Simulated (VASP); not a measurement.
Energy against volume of Ag2O (cuprite). All values below come from PBE GGA with D3 dispersion (zero damping), VASP's PBE PAW potentials (set 64) (plane waves; VASP).

```json
[
 {"V (Å³/atom)": "17.245", "E (eV/atom)": "-3.85992"},
 {"V (Å³/atom)": "17.796", "E (eV/atom)": "-3.87262"},
 {"V (Å³/atom)": "18.346", "E (eV/atom)": "-3.87667"},
 {"V (Å³/atom)": "18.897", "E (eV/atom)": "-3.87346"},
 {"V (Å³/atom)": "19.447", "E (eV/atom)": "-3.86414"}
]
```

Fit a third-order Birch-Murnaghan equation of state.

```json
{
 "volume_per_atom": "18.36 Å³/atom",
 "bulk_modulus": "70.0 GPa",
 "pressure_derivative_of_the_bulk_modulus": "4.81",
 "lattice_constant_a": "4.794 Å"
}
```

Measured: a 4.745 Å at 15 K (computed value off by +1.0 %), as given by M. K. Gupta et al., Journal of Applied Physics (2014), arXiv:1311.4701. The calculation is for a static lattice, while the measured a holds thermal and zero-point effects, which are part of the difference.

The compound is Ag2O in the cuprite structure. It was relaxed first.
